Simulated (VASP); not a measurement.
# CrRu (P-6m2) in VASP: further runs

The runs below take CrRu through single point, with PBEsol, LDA, BLYP.

Program: VASP 6.6.1. These are calculated values, not measurements. Logs are shortened: lines on timing, memory, paths and dates and some standing lists are left out, and cuts for length are marked.

### Step 1. The cell of the first run

The structure is hexagonal, space group P-6m2 (No. 187). Conventional cell: a = 2.664 Å, b = 2.664 Å, c = 4.218 Å, α = 90.00°, β = 90.00°, γ = 120.00°. Cr (site symmetry -6m2) has 6 Ru at 2.61 Å and 6 Cr at 2.66 Å within 3.4 Å. Ru (site symmetry -6m2) has 6 Cr at 2.61 Å and 6 Ru at 2.66 Å within 3.4 Å.

### Step 2. Single point, PBEsol, collinear spin, ferromagnetic start

File INCAR:

```
PREC     = Accurate       # precision mode
ENCUT    = 520            # plane-wave cutoff, eV
EDIFF    = 1E-7           # SCF threshold, eV
ISMEAR   = -1             # smearing method
SIGMA    = 0.1            # smearing width, eV
LREAL    = F              # projectors in reciprocal space
LASPH    = T              # aspherical terms in the spheres
NELM     = 150            # most SCF steps
ALGO     = Normal         # electronic algorithm
ISIF     = 2              # what is computed and relaxed
LWAVE    = F              # write WAVECAR
LCHARG   = F              # write CHGCAR
ISPIN    = 2              # spin polarisation
MAGMOM   = 3 0            # initial moments
LORBIT   = 11             # projections on sites
LMAXMIX  = 4              # l up to which the mixer works
GGA      = PS             # functional
NBANDS   = 24             # bands
```

File KPOINTS:

```
Automatic mesh
0
Gamma
  14 14 8
```

File POSCAR:

```
CrRu
1.0
    2.6637480000      0.0000000000      0.0000000000
   -1.3318740000      2.3068734373      0.0000000000
    0.0000000000      0.0000000000      4.2180140000
Cr Ru
1 1
Direct
    0.6666666667      0.3333333333      0.0000000000
    0.3333333333      0.6666666667      0.5000000000
```

Potentials or basis: VASP PAW PBE potentials, release 64 (Cr_pv, Ru_pv).

Run with:

```console
$ cat potpaw_PBE.64/Cr_pv/POTCAR potpaw_PBE.64/Ru_pv/POTCAR > POTCAR
$ mpirun -np 1 vasp_std > vasp.out
```

OUTCAR:

```text
PREC = Accurate
   ENCUT = 520
   EDIFF = 1E-7
   ISMEAR = -1
   LREAL = F
   LASPH = T
   NELM = 150
   ISIF = 2
   ISPIN = 2
   LORBIT = 11
   GGA = PS

 ion  position               nearest neighbor table
   1  0.667  0.333  0.000-   2 2.61   2 2.61   2 2.61   2 2.61   2 2.61   2 2.61
   2  0.333  0.667  0.500-   1 2.61   1 2.61   1 2.61   1 2.61   1 2.61   1 2.61

  LATTYP: Found a hexagonal cell.
 ALAT       =     2.6637480000
 C/A-ratio  =     1.5834883780

  Lattice vectors:

 A1 = (   2.6637480000,   0.0000000000,   0.0000000000)
 A2 = (  -1.3318740000,   2.3068734373,   0.0000000000)
 A3 = (   0.0000000000,   0.0000000000,   4.2180140000)

Analysis of symmetry for initial positions (statically):
=====================================================================
 Subroutine PRICEL returns:
 Original cell was already a primitive cell.

 Routine SETGRP: Setting up the symmetry group for a
 hexagonal supercell.

 Subroutine GETGRP returns: Found 12 space group operations
 (whereof 12 operations were pure point group operations)
 out of a pool of 24 trial point group operations.

The static configuration has the point symmetry D_3h.

Analysis of symmetry for dynamics (positions and initial velocities):
=====================================================================
 Subroutine PRICEL returns:
 Original cell was already a primitive cell.

 Routine SETGRP: Setting up the symmetry group for a
 hexagonal supercell.

 Subroutine GETGRP returns: Found 12 space group operations
 (whereof 12 operations were pure point group operations)
 out of a pool of 24 trial point group operations.

The dynamic configuration has the point symmetry D_3h.

Analysis of structural, dynamic, and magnetic symmetry:
=====================================================================
 Subroutine PRICEL returns:
 Original cell was already a primitive cell.

 Routine SETGRP: Setting up the symmetry group for a
 hexagonal supercell.

 Subroutine GETGRP returns: Found 12 space group operations
 (whereof 12 operations were pure point group operations)
 out of a pool of 24 trial point group operations.

The overall configuration has the point symmetry D_3h.

 Subroutine INISYM returns: Found 12 space group operations
 (whereof 12 operations are pure point group operations),
 and found     1 'primitive' translations

[... 110 lines left out ...]
   EFERMI_NEDOS =   21; number of points for ismear=-14 and -15
   IALGO  =     38    algorithm
   IMIX   =      4    mixing-type and parameters
     AMIX     =   0.40;   BMIX     =  1.00
     AMIX_MAG =   1.60;   BMIX_MAG =  1.00
  volume/ion in A,a.u.               =      12.96        87.46
  Fermi-wavevector in a.u.,A,eV,Ry     =   1.638794  3.096871 36.540419  2.685645
  Thomas-Fermi vector in A             =   2.729707
   LORBIT       =     11    0 simple, 1 ext, 2 COOP (PROOUT), +10 PAW based schemes
   GGA     = PS    functional components
   LHFCALC =     F    Hartree Fock is set to
   AEXX    =    0.0000 exact exchange contribution
   IVDW    =     0    specifies the selected vdW correction
   LEPSILON=     F    determine dielectric tensor
   LRPA    =     F    only Hartree local field effects (RPA)
 spin polarized calculation
  energy-cutoff  :      520.00
  volume of cell :       25.92
 maximum number of plane-waves:       715
 NGX is ok and might be reduce to    20
   NGX =  9   NGY =  9   NGZ = 15

 number of electron      25.9999997 magnetization      -0.0003195

 number of electron      25.9999997 magnetization       0.0006251

 Free energy of the ion-electron system (eV)
  ---------------------------------------------------
  ext. energy  EPLUGINS =         0.00000000
  ---------------------------------------------------
  free energy    TOTEN  =       -20.14640385 eV

  energy without entropy =      -20.05942190  energy(sigma->0) =      -20.10291287

 E-fermi :  11.1310     XC(G=0): -13.8681

 val. band max:       11.1276660511   @ k =   0.2143   0.1429   0.5000
 cond. band min:      11.1312979560   @ k =   0.2857   0.2143   0.5000
 fundamental gap:      0.0036319049
 Fermi energy:        11.1310238881

 spin component 1

 k-point     1 :       0.0000    0.0000    0.0000
  band No.  band energies     occupation
      1     -32.0311      1.00000
      2     -31.3150      1.00000
      3     -31.3150      1.00000
      4     -31.0480      1.00000
      5     -31.0306      1.00000
      6     -31.0306      1.00000
[... 637 lines left out ...]
     23      25.2537      0.00000
     24      26.8208      0.00000

 [... further k-points ...]

 spin component 2

 k-point     1 :       0.0000    0.0000    0.0000
  band No.  band energies     occupation
      1     -32.0307      1.00000
      2     -31.3143      1.00000
      3     -31.3143      1.00000
      4     -31.0478      1.00000
      5     -31.0307      1.00000
      6     -31.0307      1.00000
[... 637 lines left out ...]
     23      25.2539      0.00000
     24      26.8210      0.00000

 [... further k-points ...]
[... 5 lines left out ...]
  --------------------------------------------------------------------------------------
  -------------------------------------------------------------------------------------
  Total       -1.6346324     -1.6346324     -2.0935794      0.0000000      0.0000000      0.0000000
  in kB     -101.0428900   -101.0428900   -129.4121651      0.0000000      0.0000000      0.0000000
  external PRESSURE =    -110.4993151 kB  Pullay stress =       0.0000000 kB

 VOLUME and BASIS-vectors are now :
 -----------------------------------------------------------------------------
  energy-cutoff  :      520.00
  volume of cell :       25.92
      direct lattice vectors                 reciprocal lattice vectors
     2.663748000  0.000000000  0.000000000     0.375410887  0.216743577  0.000000000
    -1.331874000  2.306873437  0.000000000     0.000000000  0.433487154  0.000000000
     0.000000000  0.000000000  4.218014000     0.000000000  0.000000000  0.237078398

 POSITION                                       TOTAL-FORCE (eV/Angst)
 -----------------------------------------------------------------------------------
      1.33187      0.76896      0.00000        -0.000000     -0.000000      0.000000
     -0.00000      1.53792      2.10901         0.000000      0.000000      0.000000
 -----------------------------------------------------------------------------------
    total drift:                                0.000001     -0.000000     -0.000000

  FREE ENERGIE OF THE ION-ELECTRON SYSTEM (eV)
  ---------------------------------------------------
  free  energy   TOTEN  =       -20.1464038498 eV

  energy  without entropy=      -20.0594218971  energy(sigma->0) =      -20.10291287

 total charge

# of ion       s       p       d       tot
------------------------------------------
    1        0.396   6.337   4.153  10.886
    2        0.426   6.314   5.994  12.735
--------------------------------------------------
tot          0.822  12.651  10.147  23.621

 magnetization (x)

# of ion       s       p       d       tot
------------------------------------------
    1        0.000   0.000   0.001   0.001
    2       -0.000   0.000  -0.000  -0.000
--------------------------------------------------
tot          0.000   0.000   0.000   0.000
```

OSZICAR:

```text
N       E                     dE             d eps       ncg     rms          rms(c)
DAV:   1     0.268252155307E+03    0.26825E+03   -0.14791E+04 11544   0.126E+03
DAV:   2    -0.146230057716E+02   -0.28288E+03   -0.27208E+03 12040   0.392E+02
DAV:   3    -0.221405591434E+02   -0.75176E+01   -0.74709E+01 14912   0.727E+01
DAV:   4    -0.221959446200E+02   -0.55385E-01   -0.55344E-01 12176   0.652E+00
DAV:   5    -0.221964973819E+02   -0.55276E-03   -0.55276E-03 12336   0.620E-01    0.211E+01
DAV:   6    -0.266694605703E+02   -0.44730E+01   -0.60456E+01 12832   0.556E+01    0.293E+01
DAV:   7    -0.206253360083E+02    0.60441E+01   -0.75604E+01 13232   0.417E+01    0.778E+00
DAV:   8    -0.201436805955E+02    0.48166E+00   -0.22473E+00 12440   0.947E+00    0.324E+00
DAV:   9    -0.201430243132E+02    0.65628E-03   -0.58211E-02 13584   0.197E+00    0.164E+00
DAV:  10    -0.201414745909E+02    0.15497E-02   -0.14700E-02 13672   0.919E-01    0.113E+00
DAV:  11    -0.201451185733E+02   -0.36440E-02   -0.29283E-02 13184   0.125E+00    0.260E-01
DAV:  12    -0.201457445260E+02   -0.62595E-03   -0.20384E-03 13024   0.322E-01    0.144E-01
DAV:  13    -0.201462498001E+02   -0.50527E-03   -0.21596E-03 14048   0.285E-01    0.777E-02
DAV:  14    -0.201463711737E+02   -0.12137E-03   -0.69048E-04 13376   0.175E-01    0.348E-02
DAV:  15    -0.201463966090E+02   -0.25435E-04   -0.11976E-04 14720   0.687E-02    0.166E-02
DAV:  16    -0.201464035629E+02   -0.69539E-05   -0.66686E-05 14352   0.533E-02    0.453E-03
DAV:  17    -0.201464037956E+02   -0.23273E-06   -0.18499E-06 12184   0.124E-02    0.202E-03
DAV:  18    -0.201464038498E+02   -0.54127E-07   -0.98480E-08  6600   0.303E-03
   1 F= -.20146404E+02 E0= -.20102913E+02  d E =-.869820E-01  mag=     0.0000
```

stdout:

```text
POSCAR found type information on POSCAR CrRu
 POSCAR found :  2 types and       2 ions
 scaLAPACK will be used
 -----------------------------------------------------------------------------
|                                                                             |
|                                                                             |
|     You enforced a specific xc type in the INCAR file but a different       |
|     I HOPE YOU KNOW WHAT YOU ARE DOING!                                     |
|                                                                             |
 -----------------------------------------------------------------------------

 LDA part: xc-table for (Slater+PW92), standard interpolation
 POSCAR, INCAR and KPOINTS ok, starting setup
 FFT: planning ... GRIDC
 FFT: planning ... GRID_SOFT
 FFT: planning ... GRID
 WAVECAR not read
 entering main loop
```

Run time: 2.2 min. Hardware: 1 thread of Intel Xeon Platinum 8488C (Sapphire Rapids), shared host; peak memory 0.23 GiB.

What came out:

```
Free energy                                           : -20.1464 eV
Pressure                                              : -11.0 GPa
Band gap on the k mesh                                : zero (filled and empty bands overlap)
Net moment                                            : 0.00 μB per cell
Valence electrons inside the program's atomic spheres : Cr 10.89; Ru 12.73
```

Levels at points of the mesh, in eV from the Fermi level:
Spin up:
| k point | band 9 | band 10 | band 11 | band 12 | band 13 | band 14 | band 15 | band 16 | band 17 | band 18 |
| --- | --- | --- | --- | --- | --- | --- | --- | --- | --- | --- |
| (0.00, 0.00, 0.00) | -2.03 | -2.03 | -0.88 | -0.28 | -0.28 | -0.11 | -0.11 | 1.30 | 1.89 | 1.89 |
| (0.50, 0.00, 0.00) | -3.72 | -1.72 | -1.34 | -0.75 | -0.20 | 2.06 | 2.37 | 2.42 | 4.03 | 6.12 |
| (0.00, 0.00, 0.50) | -2.46 | -2.23 | -2.23 | -0.92 | -0.92 | -0.91 | 1.32 | 1.32 | 1.47 | 1.47 |
| (0.50, 0.00, 0.50) | -3.25 | -2.19 | -0.53 | 0.50 | 1.00 | 1.02 | 2.25 | 2.25 | 3.26 | 3.71 |
Spin down:
```
           k point  band 9  band 10  band 11  band 12  band 13  band 14  band 15  band 16  band 17  band 18
(0.00, 0.00, 0.00)   -2.03    -2.03    -0.88    -0.28    -0.28    -0.11    -0.11     1.30     1.89     1.89
(0.50, 0.00, 0.00)   -3.72    -1.72    -1.34    -0.75    -0.20     2.06     2.38     2.42     4.03     6.12
(0.00, 0.00, 0.50)   -2.46    -2.23    -2.23    -0.92    -0.92    -0.91     1.32     1.32     1.48     1.48
(0.50, 0.00, 0.50)   -3.25    -2.19    -0.53     0.50     1.00     1.02     2.25     2.25     3.26     3.71
```

Caveat: the cell stands under tension; the PAW data sets were made with another functional, which shifts forces and pressure a little.

### Step 3. Single point, LDA, collinear spin, ferromagnetic start

File INCAR:

```
SYSTEM = CrRu
PREC = Accurate ; ENCUT = 520
EDIFF = 1E-7 ; ISMEAR = -1
SIGMA = 0.1 ; LREAL = .False.
LASPH = .True. ; NELM = 150
ALGO = Normal ; ISIF = 2
LWAVE = .False. ; LCHARG = .False.
ISPIN = 2 ; MAGMOM = 3 0
LORBIT = 11 ; LMAXMIX = 4
GGA = CA ; NBANDS = 24
```

File KPOINTS:

```
Automatic mesh
0
Gamma
  14 14 8
  0 0 0
```

POSCAR is that of step 2.

Potentials or basis: VASP PAW LDA potentials, release 64 (Cr_pv, Ru_pv).

Run with:

```console
$ cat potpaw_LDA.64/Cr_pv/POTCAR potpaw_LDA.64/Ru_pv/POTCAR > POTCAR
$ mpirun -np 1 vasp_std > vasp.out
```

It took 2 min on 1 thread of Intel Xeon Platinum 8488C (Sapphire Rapids), shared host; peak memory 0.22 GiB.

It converged, with:

* Free energy: -21.0049 eV
* Pressure: -16.7 GPa
* Band gap on the k mesh: zero (filled and empty bands overlap)
* Net moment: 0.00 μB per cell
* Valence electrons inside the program's atomic spheres: Cr 10.90; Ru 12.74

Stress tensor (GPa, compression positive):
```
-15.59   0.00   0.00
  0.00 -15.59   0.00
  0.00   0.00 -18.98
```

Levels at points of the mesh, in eV from the Fermi level:
Spin up:
```
           k point  band 10  band 11  band 12  band 13  band 14  band 15  band 16  band 17
(0.00, 0.00, 0.00)    -2.04    -0.89    -0.29    -0.29    -0.12    -0.12     1.37     1.88
(0.50, 0.00, 0.00)    -1.73    -1.29    -0.75    -0.20     2.05     2.37     2.41     4.05
(0.00, 0.00, 0.50)    -2.24    -2.24    -0.93    -0.93    -0.91     1.32     1.32     1.46
(0.50, 0.00, 0.50)    -2.19    -0.53     0.49     1.03     1.05     2.24     2.25     3.30
```
Spin down:
```
           k point  band 11  band 12  band 13  band 14  band 15  band 16
(0.00, 0.00, 0.00)    -0.89    -0.29    -0.29    -0.12    -0.12     1.37
(0.50, 0.00, 0.00)    -1.29    -0.75    -0.20     2.05     2.37     2.41
(0.00, 0.00, 0.50)    -2.24    -0.93    -0.93    -0.91     1.32     1.32
(0.50, 0.00, 0.50)    -0.53     0.49     1.03     1.05     2.24     2.25
```

Caveat: the cell stands under tension.

### Step 4. Single point, BLYP, collinear spin, ferromagnetic start

File INCAR:

```
SYSTEM = CrRu
PREC     = Accurate       ! precision mode
ENCUT    = 520            ! plane-wave cutoff, eV
EDIFF    = 1E-7           ! SCF threshold, eV
ISMEAR   = -1             ! smearing method
SIGMA    = 0.1            ! smearing width, eV
LREAL    = .FALSE.        ! projectors in reciprocal space
LASPH    = .TRUE.         ! aspherical terms in the spheres
NELM     = 150            ! most SCF steps
ALGO     = Normal         ! electronic algorithm
ISIF     = 2              ! what is computed and relaxed
LWAVE    = .FALSE.        ! write WAVECAR
LCHARG   = .FALSE.        ! write CHGCAR
ISPIN    = 2              ! spin polarisation
MAGMOM   = 3 0            ! initial moments
LORBIT   = 11             ! projections on sites
LMAXMIX  = 4              ! l up to which the mixer works
GGA      = B5             ! functional
ALDAX    = 1.0          
AGGAX    = 1.0          
AGGAC    = 1.0          
ALDAC    = 0.0          
NBANDS   = 24             ! bands
```

File KPOINTS:

```
regular mesh
0
G
  14 14 8
  0 0 0
```

POSCAR is that of step 3.

Potentials or basis: VASP PAW PBE potentials, release 64 (Cr_pv, Ru_pv).

Run with:

```console
$ cat potpaw_PBE.64/Cr_pv/POTCAR potpaw_PBE.64/Ru_pv/POTCAR > POTCAR
$ mpirun -np 1 vasp_std > vasp.out
```

It took 2.6 min on 1 thread of Intel Xeon Platinum 8488C (Sapphire Rapids), shared host; peak memory 0.23 GiB.

The run converged. Its results:

| Quantity | Value |
| --- | --- |
| Free energy | -16.0487 eV |
| Pressure | 9.6 GPa |
| Band gap on the k mesh | zero (filled and empty bands overlap) |
| Net moment | 0.00 μB per cell |
| Valence electrons inside the program's atomic spheres | Cr 10.91; Ru 12.79 |

Stress tensor (GPa, compression positive):
```
10.95  0.00  0.00
 0.00 10.95  0.00
 0.00  0.00  6.87
```

Levels at points of the mesh, in eV from the Fermi level:
Spin up:
```csv
k point,band 10,band 11,band 12,band 13,band 14,band 15,band 16,band 17
"(0.00, 0.00, 0.00)",-2.05,-0.93,-0.33,-0.33,-0.16,-0.16,1.60,1.83
"(0.50, 0.00, 0.00)",-1.75,-1.19,-0.73,-0.19,2.00,2.31,2.36,4.08
"(0.00, 0.00, 0.50)",-2.24,-2.24,-0.96,-0.96,-0.89,1.26,1.26,1.42
"(0.50, 0.00, 0.50)",-2.20,-0.57,0.47,1.08,1.12,2.18,2.20,3.35
```
Spin down:
```
           k point  band 9  band 10  band 11  band 12  band 13  band 14  band 15  band 16  band 17  band 18
(0.00, 0.00, 0.00)   -2.05    -2.05    -0.93    -0.33    -0.33    -0.16    -0.16     1.60     1.83     1.83
(0.50, 0.00, 0.00)   -3.66    -1.75    -1.19    -0.73    -0.19     2.00     2.31     2.36     4.08     6.23
(0.00, 0.00, 0.50)   -2.40    -2.24    -2.24    -0.96    -0.96    -0.89     1.26     1.26     1.42     1.42
(0.50, 0.00, 0.50)   -3.23    -2.20    -0.57     0.47     1.08     1.12     2.18     2.20     3.35     3.86
```

Caveat: the cell stands under pressure; an empty level that is flat over the whole mesh marks a ghost state of the potentials, not a band; the PAW data sets were made with another functional, which shifts forces and pressure a little.
